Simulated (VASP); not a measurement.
BaLiMg6: equation of state with PBE

Crystal: BaLiMg6.

```xyz
8
Lattice="5.1743 0.0000 0.0000 0.0000 3.2841 6.5585 0.0000 -3.2841 6.5585" Properties=species:S:1:pos:R:3 pbc="T T T"
Ba    2.5871    0.0000    9.1895
Mg    2.5871    0.0000    1.7695
Mg    2.5871   -1.5660    5.6958
Mg    2.5871    1.5660    5.6958
Mg    0.0000    0.0000    4.0157
Mg    0.0000   -1.6387    7.3531
Mg    0.0000    1.6387    7.3531
Li    0.0000    0.0000   11.3958
```

The cell comes from a database or a generator and needn't be the stable form of this composition.

* Program: VASP 6.6.1
* Task: equation of state
* Functional: PBE
* Potentials or basis: VASP PAW PBE potentials, release 64 (Ba_sv, Mg, Li_sv)
* Cutoff: 520 eV
* k mesh: 5 × 5 × 5
* Occupations: fermi-dirac, width 0.05 eV
* Spin: no spin polarisation

```yaml
Equilibrium_volume: 27.77 Å³/atom
Bulk_modulus_at_fixed_shape_and_positions: 24 GPa
Pressure_derivative_of_the_bulk_modulus: 3.9
```

Energy against volume, from the lowest point:
```
volume (Å³/atom)  energy (meV/atom)
          26.190               7.43
          26.748               2.99
          27.305               0.57
          27.862               0.00
          28.419               1.09
          28.976               3.70
          29.534               7.68
```

All runs of the series together: 22 min on 1 thread of Intel(R) Xeon(R) Platinum 8259CL CPU @ 2.50GHz (Skylake/Cascade Lake), on a shared host.

Caveat: the cutoff is under 1.25 times the usual one of these potentials, so pressure, stress and relaxed cells hold a basis-set (Pulay) error; the cell was scaled at fixed shape and fractional positions, which overstates the stiffness of a crystal with free parameters, most of all of layers and chains. The run has no spin-orbit coupling, so splittings on Ba are missing.
